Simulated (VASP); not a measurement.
# How SCF solver and k-mesh change a VASP run on Moissanite 6O SiC, part 2 of 4

How sensitive are energy, pressure and forces of Moissanite 6O SiC to the SCF solver and k-mesh? The series runs use LDA. The start is a cell from a database of measured crystal structures.

VASP 6.6.1; LDA; plane waves and PAW (Si, C).

So far. Step 3 (SCF solver: ALGO = Fast): Against the first of the series the energy stays within 0.01 meV an atom; the pressure moves by -0.02 GPa, after 15 cycles in 25 s. Step 4 (SCF solver: ALGO = VeryFast): Against the first of the series the energy stays within 0.01 meV an atom and the pressure within 0.01 GPa, after 21 cycles in 31 s.

### 5. SCF solver: ALGO = All

INCAR

```
SYSTEM = SiC
PREC = Accurate
ENCUT = 520
EDIFF = 1E-06
NELM = 100
ISMEAR = -1
SIGMA = 0.05
LREAL = .FALSE.
ALGO = All
GGA = CA
NBANDS = 36
LORBIT = 11
LWAVE = .FALSE.
LCHARG = .FALSE.
KPAR = 8
ISIF = 2
```

POSCAR

```
SiC
1.0
    1.5389000000     -2.6675000000      0.0000000000
    1.5389000000      2.6675000000      0.0000000000
    0.0000000000      0.0000000000     15.1219000000
Si C
6 6
Direct
    0.1673000000      0.8327000000      0.8580000000
    0.8327000000      0.1673000000      0.3580000000
    0.5007000000      0.4993000000      0.5241000000
    0.4993000000      0.5007000000      0.0241000000
    0.8357000000      0.1643000000      0.6912400000
    0.1643000000      0.8357000000      0.1912400000
    0.4960000000      0.5040000000      0.6503000000
    0.5040000000      0.4960000000      0.1503000000
    0.1600000000      0.8400000000      0.9817000000
    0.8400000000      0.1600000000      0.4817000000
    0.8290000000      0.1710000000      0.8168000000
    0.1710000000      0.8290000000      0.3168000000
```

KPOINTS

```
Automatic mesh
0
Gamma
7 7 2
0 0 0
```

Potentials, in the order of the species: Si and C (PBE family, release 64).

On the command line:

```bash
$ mpirun -np 8 vasp_std
```

The program printed:

```text
[... set-up lines as in an earlier step ...]
 entering main loop
       N       E                     dE             d eps       ncg     rms           ort
DAV:   1     0.112596431197E+03    0.11260E+03   -0.24903E+04  1152   0.127E+03
DAV:   2    -0.990977135207E+02   -0.21169E+03   -0.19838E+03  1152   0.208E+02
DAV:   3    -0.110829894447E+03   -0.11732E+02   -0.11649E+02  1152   0.466E+01
DAV:   4    -0.111012160170E+03   -0.18227E+00   -0.18186E+00  1152   0.663E+00
DAV:   5    -0.111016161593E+03   -0.40014E-02   -0.39979E-02  1152   0.932E-01
SDA:   6    -0.838052710141E+02    0.27211E+02   -0.39979E-02  1152   0.558E+02   0.000E+00
 gam= 0.000 g(H,U,f)=  0.445E+02 0.114E+02 0.327E-12 ort(H,U,f) = 0.000E+00 0.000E+00 0.000E+00
 gam= 0.000 trial= 0.400  step=  0.5251 mean=  0.4000
CGA:   7    -0.985126016721E+02   -0.14707E+02   -0.14659E+02  1152   0.167E+01   0.722E+00
 gam= 0.030 g(H,U,f)=  0.126E+01 0.418E+00 0.438E-13 ort(H,U,f) =-0.158E+01 0.230E+01 0.166E-12
 gam= 0.030 trial= 0.413  step=  0.9840 mean=  0.4125
[...]
gam= 0.127 trial= 0.547  step=  0.9289 mean=  0.5465
CGA:  12    -0.994479506446E+02   -0.40528E-03   -0.40531E-03  1152   0.112E-03  -0.225E-06
 gam= 0.128 g(H,U,f)=  0.104E-03 0.740E-05 0.511E-14 ort(H,U,f) =-0.189E-04 0.187E-04 0.271E-13
 gam= 0.128 trial= 0.585  step=  0.8800 mean=  0.5848
CGA:  13    -0.994479997364E+02   -0.49092E-04   -0.49097E-04  1152   0.149E-04  -0.337E-07
 gam= 0.133 g(H,U,f)=  0.132E-04 0.164E-05 0.149E-16 ort(H,U,f) = 0.128E-05-0.132E-05-0.455E-15
 gam= 0.133 trial= 0.614  step=  0.7383 mean=  0.6143
CGA:  14    -0.994480052258E+02   -0.54895E-05   -0.54897E-05  1152   0.352E-05  -0.458E-08
 gam= 0.237 g(H,U,f)=  0.280E-05 0.730E-06 0.251E-15 ort(H,U,f) = 0.808E-06-0.813E-06-0.204E-15
 gam= 0.237 trial= 0.627  step=  0.6242 mean=  0.6267
CGA:  15    -0.994480063256E+02   -0.10997E-05   -0.10997E-05  1152   0.482E-06   0.236E-08
 gam= 0.137 g(H,U,f)=  0.436E-06 0.457E-07 0.316E-17 ort(H,U,f) = 0.724E-07-0.701E-07 0.216E-16
 gam= 0.137 trial= 0.626  step=  0.9382 mean=  0.6265
CGA:  16    -0.994480065516E+02   -0.22600E-06   -0.22619E-06  1152   0.649E-07  -0.111E-08
 gam= 0.135 g(H,U,f)=  0.590E-07 0.598E-08 0.741E-17 ort(H,U,f) =-0.620E-08 0.509E-08 0.949E-17
 gam= 0.135 trial= 0.658  step=  0.9973 mean=  0.6576
 final diagonalization occupied
   1 F= -.99448007E+02 E0= -.99448007E+02  d E =-.338232E-09
```

Elapsed: 21 s, on 8 MPI ranks of Intel Xeon Platinum 8259CL at 2.50GHz (Skylake/Cascade Lake), shared host; peak memory 2.9 GiB; 2.1 min of CPU time.

OUTCAR, selected parts (step 5):

```text
  Total       -0.4444565     -3.3159078     -2.4183602      0.0000000      0.0000000      0.0000000
  in kB       -5.7357292    -42.7919266    -31.2090382      0.0000000      0.0000000      0.0000000
  external PRESSURE =     -26.5788980 kB  Pullay stress =       0.0000000 kB

 POSITION                                       TOTAL-FORCE (eV/Angst)
 -----------------------------------------------------------------------------------
      1.53890      1.77495     12.97459         0.000000      0.506579     -0.215981
      1.53890     -1.77495      5.41364         0.000000     -0.506579     -0.215981
      1.53890     -0.00373      7.92539         0.000000     -0.439277      0.088728
      1.53890      0.00373      0.36444         0.000000      0.439277      0.088728
      1.53890     -1.79096     10.45286         0.000000      0.645212      0.220740
      1.53890      1.79096      2.89191         0.000000     -0.645212      0.220740
      1.53890      0.02134      9.83377         0.000000     -0.604241     -0.286900
      1.53890     -0.02134      2.27282         0.000000      0.604241     -0.286900
      1.53890      1.81390     14.84517         0.000000     -0.591588      0.409339
      1.53890     -1.81390      7.28422         0.000000      0.591588      0.409339
      1.53890     -1.75522     12.35157         0.000000     -0.517451     -0.215927
      1.53890      1.75522      4.79062         0.000000      0.517451     -0.215927
 -----------------------------------------------------------------------------------
    total drift:                               -0.000000      0.000000      0.000056

  FREE ENERGIE OF THE ION-ELECTRON SYSTEM (eV)
  ---------------------------------------------------
  free  energy   TOTEN  =       -99.4480065516 eV

  energy  without entropy=      -99.4480065512  energy(sigma->0) =      -99.44800655

[... 2 parts as in an earlier step ...]

[... 1 further part left out ...]
[key lines of the parts left out:]
E-fermi :   9.0249
```

Against the first of the series the energy stays within 0.01 meV an atom and the pressure within 0.01 GPa, after 16 cycles in 21 s.

### 6. SCF solver: ALGO = Damped

Edit INCAR of step 5 so:

```diff
@@ -8,3 +8,3 @@
 LREAL = .FALSE.
-ALGO = All
+ALGO = Damped
 GGA = CA
```

POSCAR is that of step 5.

KPOINTS is that of step 5.

On the command line:

```bash
$ mpirun -np 8 vasp_std
```

The program printed:

```text
[... set-up lines as in an earlier step ...]
 entering main loop
       N       E                     dE             d eps       ncg     rms           ort
DAV:   1     0.263516029510E+03    0.26352E+03   -0.22909E+04  1152   0.127E+03
DAV:   2    -0.329465991434E+02   -0.29646E+03   -0.27368E+03  1152   0.278E+02
DAV:   3    -0.916462030013E+02   -0.58700E+02   -0.54623E+02  1152   0.104E+02
DAV:   4    -0.105892998163E+03   -0.14247E+02   -0.13952E+02  1152   0.572E+01
[...]
DMP:  22    -0.994480038598E+02   -0.61788E-05   -0.39569E-05  1152   0.637E-05   0.921E-05
DMP:  23    -0.994480059779E+02   -0.21181E-05   -0.49535E-06  1152   0.973E-06   0.694E-06
DMP:  24    -0.994480061440E+02   -0.16607E-06   -0.38728E-06  1152   0.112E-05  -0.408E-06
 final diagonalization occupied
   1 F= -.99448006E+02 E0= -.99448006E+02  d E =-.340391E-09
```

Run time: 25 s. Hardware: 8 MPI ranks; peak memory 2.9 GiB.

Parts of OUTCAR (step 6):

```text
  Total       -0.4402218     -3.3110883     -2.4141419      0.0000000      0.0000000      0.0000000
  in kB       -5.6810803    -42.7297311    -31.1546003      0.0000000      0.0000000      0.0000000
  external PRESSURE =     -26.5218039 kB  Pullay stress =       0.0000000 kB

 POSITION                                       TOTAL-FORCE (eV/Angst)
 -----------------------------------------------------------------------------------
      1.53890      1.77495     12.97459         0.000000      0.506569     -0.215879
      1.53890     -1.77495      5.41364         0.000000     -0.506569     -0.215879
      1.53890     -0.00373      7.92539         0.000000     -0.439251      0.088485
      1.53890      0.00373      0.36444         0.000000      0.439251      0.088485
      1.53890     -1.79096     10.45286         0.000000      0.645201      0.220859
      1.53890      1.79096      2.89191         0.000000     -0.645201      0.220859
      1.53890      0.02134      9.83377         0.000000     -0.604224     -0.286948
      1.53890     -0.02134      2.27282         0.000000      0.604224     -0.286948
      1.53890      1.81390     14.84517         0.000000     -0.591566      0.409144
      1.53890     -1.81390      7.28422         0.000000      0.591566      0.409144
      1.53890     -1.75522     12.35157         0.000000     -0.517430     -0.215662
      1.53890      1.75522      4.79062         0.000000      0.517430     -0.215662
 -----------------------------------------------------------------------------------
    total drift:                               -0.000000      0.000000      0.000124

  FREE ENERGIE OF THE ION-ELECTRON SYSTEM (eV)
  ---------------------------------------------------
  free  energy   TOTEN  =       -99.4480061440 eV

  energy  without entropy=      -99.4480061436  energy(sigma->0) =      -99.44800614

[... 2 parts as in an earlier step ...]

[... 1 further part left out ...]
[key lines of the parts left out:]
E-fermi :   9.0269
```

Against the first of the series the energy stays within 0.01 meV an atom; the pressure moves by +0.01 GPa, after 24 cycles in 25 s.

### 7. SCF solver: AMIX = 0.1, BMIX = 0.01

Edit INCAR of step 6 so:

```diff
@@ -8,3 +8,3 @@
 LREAL = .FALSE.
-ALGO = Damped
+ALGO = Normal
 GGA = CA
@@ -16 +16,3 @@
 ISIF = 2
+AMIX = 0.1
+BMIX = 0.01
```

POSCAR is that of step 6.

KPOINTS is that of step 6.

On the command line:

```bash
$ mpirun -np 8 vasp_std
```

The program printed:

```text
[... set-up lines as in an earlier step ...]
 entering main loop
       N       E                     dE             d eps       ncg     rms          rms(c)
[... 5 cycles as in an earlier step ...]
DAV:   6    -0.106203532198E+03    0.48126E+01   -0.26735E+00  2880   0.600E+00    0.164E+01
DAV:   7    -0.996116045693E+02    0.65919E+01   -0.28719E+01  2868   0.196E+01    0.693E+00
DAV:   8    -0.994917219266E+02    0.11988E+00   -0.10824E+00  2908   0.481E+00    0.247E+00
DAV:   9    -0.994573165266E+02    0.34405E-01   -0.17822E-01  2848   0.171E+00    0.101E+00
[...]
DAV:  18    -0.994480092463E+02    0.82117E-05   -0.11797E-05  3196   0.259E-02    0.363E-02
DAV:  19    -0.994480093490E+02   -0.10271E-06   -0.10232E-05  2704   0.136E-02    0.309E-02
DAV:  20    -0.994480090928E+02    0.25619E-06   -0.69520E-07  1976   0.587E-03
   1 F= -.99448009E+02 E0= -.99448009E+02  d E =-.337172E-09
```

Wall time 29 s (8 MPI ranks); peak memory 2.2 GiB.

From OUTCAR (step 7):

```text
  Total       -0.4557891     -3.3289184     -2.4298634      0.0000000      0.0000000      0.0000000
  in kB       -5.8819774    -42.9598296    -31.3574879      0.0000000      0.0000000      0.0000000
  external PRESSURE =     -26.7330983 kB  Pullay stress =       0.0000000 kB

 POSITION                                       TOTAL-FORCE (eV/Angst)
 -----------------------------------------------------------------------------------
      1.53890      1.77495     12.97459         0.000000      0.506533     -0.215998
      1.53890     -1.77495      5.41364         0.000000     -0.506533     -0.215998
      1.53890     -0.00373      7.92539         0.000000     -0.439411      0.088668
      1.53890      0.00373      0.36444         0.000000      0.439411      0.088668
      1.53890     -1.79096     10.45286         0.000000      0.645334      0.220812
      1.53890      1.79096      2.89191         0.000000     -0.645334      0.220812
      1.53890      0.02134      9.83377         0.000000     -0.604277     -0.286056
      1.53890     -0.02134      2.27282         0.000000      0.604277     -0.286056
      1.53890      1.81390     14.84517         0.000000     -0.591645      0.407960
      1.53890     -1.81390      7.28422         0.000000      0.591645      0.407960
      1.53890     -1.75522     12.35157         0.000000     -0.517423     -0.215386
      1.53890      1.75522      4.79062         0.000000      0.517423     -0.215386
 -----------------------------------------------------------------------------------
    total drift:                               -0.000000      0.000000      0.000473

  FREE ENERGIE OF THE ION-ELECTRON SYSTEM (eV)
  ---------------------------------------------------
  free  energy   TOTEN  =       -99.4480090928 eV

  energy  without entropy=      -99.4480090925  energy(sigma->0) =      -99.44800909

[... 2 parts as in an earlier step ...]

[... 1 further part left out ...]
[key lines of the parts left out:]
E-fermi :   9.0160
```

Against the first of the series the energy stays within 0.01 meV an atom; the pressure moves by -0.02 GPa, after 20 cycles in 29 s.

### 8. SCF solver: AMIX = 0.8

Edit INCAR of step 7 so:

```diff
@@ -16,3 +16,2 @@
 ISIF = 2
-AMIX = 0.1
-BMIX = 0.01
+AMIX = 0.8
```

POSCAR is that of step 7.

KPOINTS is that of step 7.

On the command line:

```bash
$ mpirun -np 8 vasp_std
```

The program printed:

```text
[... set-up lines as in an earlier step ...]
 entering main loop
       N       E                     dE             d eps       ncg     rms          rms(c)
[... 5 cycles as in an earlier step ...]
DAV:   6    -0.104269646120E+03    0.67465E+01   -0.12771E+02  2780   0.416E+01    0.137E+01
DAV:   7    -0.994086185536E+02    0.48610E+01   -0.20289E+01  2688   0.177E+01    0.332E+00
DAV:   8    -0.994622454783E+02   -0.53627E-01   -0.98149E-01  2808   0.454E+00    0.106E+00
DAV:   9    -0.994489060270E+02    0.13339E-01   -0.43727E-02  2904   0.894E-01    0.415E-01
DAV:  10    -0.994483991639E+02    0.50686E-03   -0.88071E-03  2880   0.428E-01    0.142E-01
DAV:  11    -0.994479786094E+02    0.42055E-03   -0.19137E-03  2820   0.228E-01    0.466E-02
DAV:  12    -0.994480144527E+02   -0.35843E-04   -0.50862E-04  2840   0.987E-02    0.311E-02
DAV:  13    -0.994480069718E+02    0.74808E-05   -0.40164E-05  2864   0.330E-02    0.164E-02
DAV:  14    -0.994480071091E+02   -0.13731E-06   -0.92479E-06  2784   0.155E-02
   1 F= -.99448007E+02 E0= -.99448007E+02  d E =-.335429E-09
```

Elapsed: 21 s, on 8 MPI ranks; peak memory 2.2 GiB; 2.1 min of CPU time.

OUTCAR, selected parts (step 8):

```text
  Total       -0.4495358     -3.3216352     -2.4241388      0.0000000      0.0000000      0.0000000
  in kB       -5.8012778    -42.8658393    -31.2836111      0.0000000      0.0000000      0.0000000
  external PRESSURE =     -26.6502427 kB  Pullay stress =       0.0000000 kB

 POSITION                                       TOTAL-FORCE (eV/Angst)
 -----------------------------------------------------------------------------------
      1.53890      1.77495     12.97459         0.000000      0.506575     -0.216077
      1.53890     -1.77495      5.41364         0.000000     -0.506575     -0.216077
      1.53890     -0.00373      7.92539         0.000000     -0.439297      0.088147
      1.53890      0.00373      0.36444         0.000000      0.439297      0.088147
      1.53890     -1.79096     10.45286         0.000000      0.645296      0.221331
      1.53890      1.79096      2.89191         0.000000     -0.645296      0.221331
      1.53890      0.02134      9.83377         0.000000     -0.604283     -0.286747
      1.53890     -0.02134      2.27282         0.000000      0.604283     -0.286747
      1.53890      1.81390     14.84517         0.000000     -0.591572      0.409855
      1.53890     -1.81390      7.28422         0.000000      0.591572      0.409855
      1.53890     -1.75522     12.35157         0.000000     -0.517444     -0.216508
      1.53890      1.75522      4.79062         0.000000      0.517444     -0.216508
 -----------------------------------------------------------------------------------
    total drift:                               -0.000000      0.000000      0.000761

  FREE ENERGIE OF THE ION-ELECTRON SYSTEM (eV)
  ---------------------------------------------------
  free  energy   TOTEN  =       -99.4480071091 eV

  energy  without entropy=      -99.4480071088  energy(sigma->0) =      -99.44800711

[... 2 parts as in an earlier step ...]

[... 1 further part left out ...]
[key lines of the parts left out:]
E-fermi :   9.0162
```

Against the first of the series the energy stays within 0.01 meV an atom; the pressure moves by -0.01 GPa, after 14 cycles in 21 s.

### 9. SCF solver: IMIX = 1, AMIX = 0.2

Edit INCAR of step 8 so:

```diff
@@ -16,2 +16,3 @@
 ISIF = 2
-AMIX = 0.8
+IMIX = 1
+AMIX = 0.2
```

POSCAR is that of step 8.

KPOINTS is that of step 8.

On the command line:

```bash
$ mpirun -np 8 vasp_std
```

The program printed:

```text
[... set-up lines as in an earlier step ...]
 entering main loop
       N       E                     dE             d eps       ncg     rms          rms(c)
[... 5 cycles as in an earlier step ...]
DAV:   6    -0.103458898080E+03    0.75573E+01   -0.82917E+00  2888   0.106E+01    0.135E+01
DAV:   7    -0.100959665489E+03    0.24992E+01   -0.34138E+00  2896   0.687E+00    0.916E+00
DAV:   8    -0.100095932817E+03    0.86373E+00   -0.83026E-01  2936   0.339E+00    0.673E+00
DAV:   9    -0.997580031451E+02    0.33793E+00   -0.26157E-01  2892   0.192E+00    0.515E+00
[...]
DAV:  32    -0.994480091943E+02    0.17335E-05   -0.28051E-07  1280   0.300E-03    0.251E-02
DAV:  33    -0.994480081454E+02    0.10489E-05   -0.17542E-07  1272   0.238E-03    0.201E-02
DAV:  34    -0.994480075130E+02    0.63243E-06   -0.11368E-07  1272   0.192E-03
   1 F= -.99448008E+02 E0= -.99448008E+02  d E =-.334062E-09
```

It took 43 s on 8 MPI ranks; peak memory 1.9 GiB; 4.5 min of CPU time.

OUTCAR, selected parts (step 9):

```text
  Total       -0.4406575     -3.3114227     -2.4145966      0.0000000      0.0000000      0.0000000
  in kB       -5.6867026    -42.7340464    -31.1604683      0.0000000      0.0000000      0.0000000
  external PRESSURE =     -26.5270724 kB  Pullay stress =       0.0000000 kB

 POSITION                                       TOTAL-FORCE (eV/Angst)
 -----------------------------------------------------------------------------------
      1.53890      1.77495     12.97459         0.000000      0.506568     -0.215822
      1.53890     -1.77495      5.41364         0.000000     -0.506568     -0.215822
      1.53890     -0.00373      7.92539         0.000000     -0.439260      0.088579
      1.53890      0.00373      0.36444         0.000000      0.439260      0.088579
      1.53890     -1.79096     10.45286         0.000000      0.645202      0.220736
      1.53890      1.79096      2.89191         0.000000     -0.645202      0.220736
      1.53890      0.02134      9.83377         0.000000     -0.604221     -0.287055
      1.53890     -0.02134      2.27282         0.000000      0.604221     -0.287055
      1.53890      1.81390     14.84517         0.000000     -0.591580      0.409240
      1.53890     -1.81390      7.28422         0.000000      0.591580      0.409240
      1.53890     -1.75522     12.35157         0.000000     -0.517435     -0.215679
      1.53890      1.75522      4.79062         0.000000      0.517435     -0.215679
 -----------------------------------------------------------------------------------
    total drift:                               -0.000000      0.000000      0.000209

  FREE ENERGIE OF THE ION-ELECTRON SYSTEM (eV)
  ---------------------------------------------------
  free  energy   TOTEN  =       -99.4480075130 eV

  energy  without entropy=      -99.4480075127  energy(sigma->0) =      -99.44800751

[... 2 parts as in an earlier step ...]

[... 1 further part left out ...]
[key lines of the parts left out:]
E-fermi :   9.0154
```

Against the first of the series the energy stays within 0.01 meV an atom and the pressure within 0.01 GPa, after 34 cycles in 43 s.

### 10. The SCF solver series as a table

This step: convergence of LDA results with the solver; plane waves and PAW (VASP 6.6.1).

Derived from the runs above.

Differences are taken from the run with ALGO = Normal. Results of the series, by row:

```
                setting     status  energy less the reference (meV/atom)  pressure (GPa)  largest force difference (meV/Å)  gap (eV)  SCF cycles  wall time (s)
          ALGO = Normal  converged                                     0          -2.657                                 0     1.965          14             21
            ALGO = Fast  converged                              -1.72e-4          -2.681                             0.082     1.964          15             25
        ALGO = VeryFast  converged                               8.33e-6          -2.662                             0.131     1.965          21             31
             ALGO = All  converged                               3.33e-6          -2.658                             0.258     1.965          16             21
          ALGO = Damped  converged                               3.75e-5          -2.652                             0.113     1.965          24             25
AMIX = 0.1, BMIX = 0.01  converged                              -2.08e-4          -2.673                             1.273     1.964          20             29
             AMIX = 0.8  converged                              -4.33e-5          -2.665                             0.839     1.965          14             21
   IMIX = 1, AMIX = 0.2  converged                              -7.67e-5          -2.653                             0.064     1.965          34             43
```

(Continued in part 3 of 4.)

[Lines on the potential files, build, host, timing and source positions are cut from VASP's logs without a mark.]

[Logs are printed without paths, hosts, clocks, repeated set-up lines and the standing remarks that a program may print on its own settings, such as how far it seeks lower states.]

[Hosts, paths, dates, database ids (printed as entryN), source tags and the programs' standing remarks are cut or masked in the printed files.]

[A measured line is paired with the nearest computed mode of its activity, which favours agreement.]

[In band tables of VASP the shares of atoms and orbitals are scaled to a sum of 1 inside the atoms' spheres.]
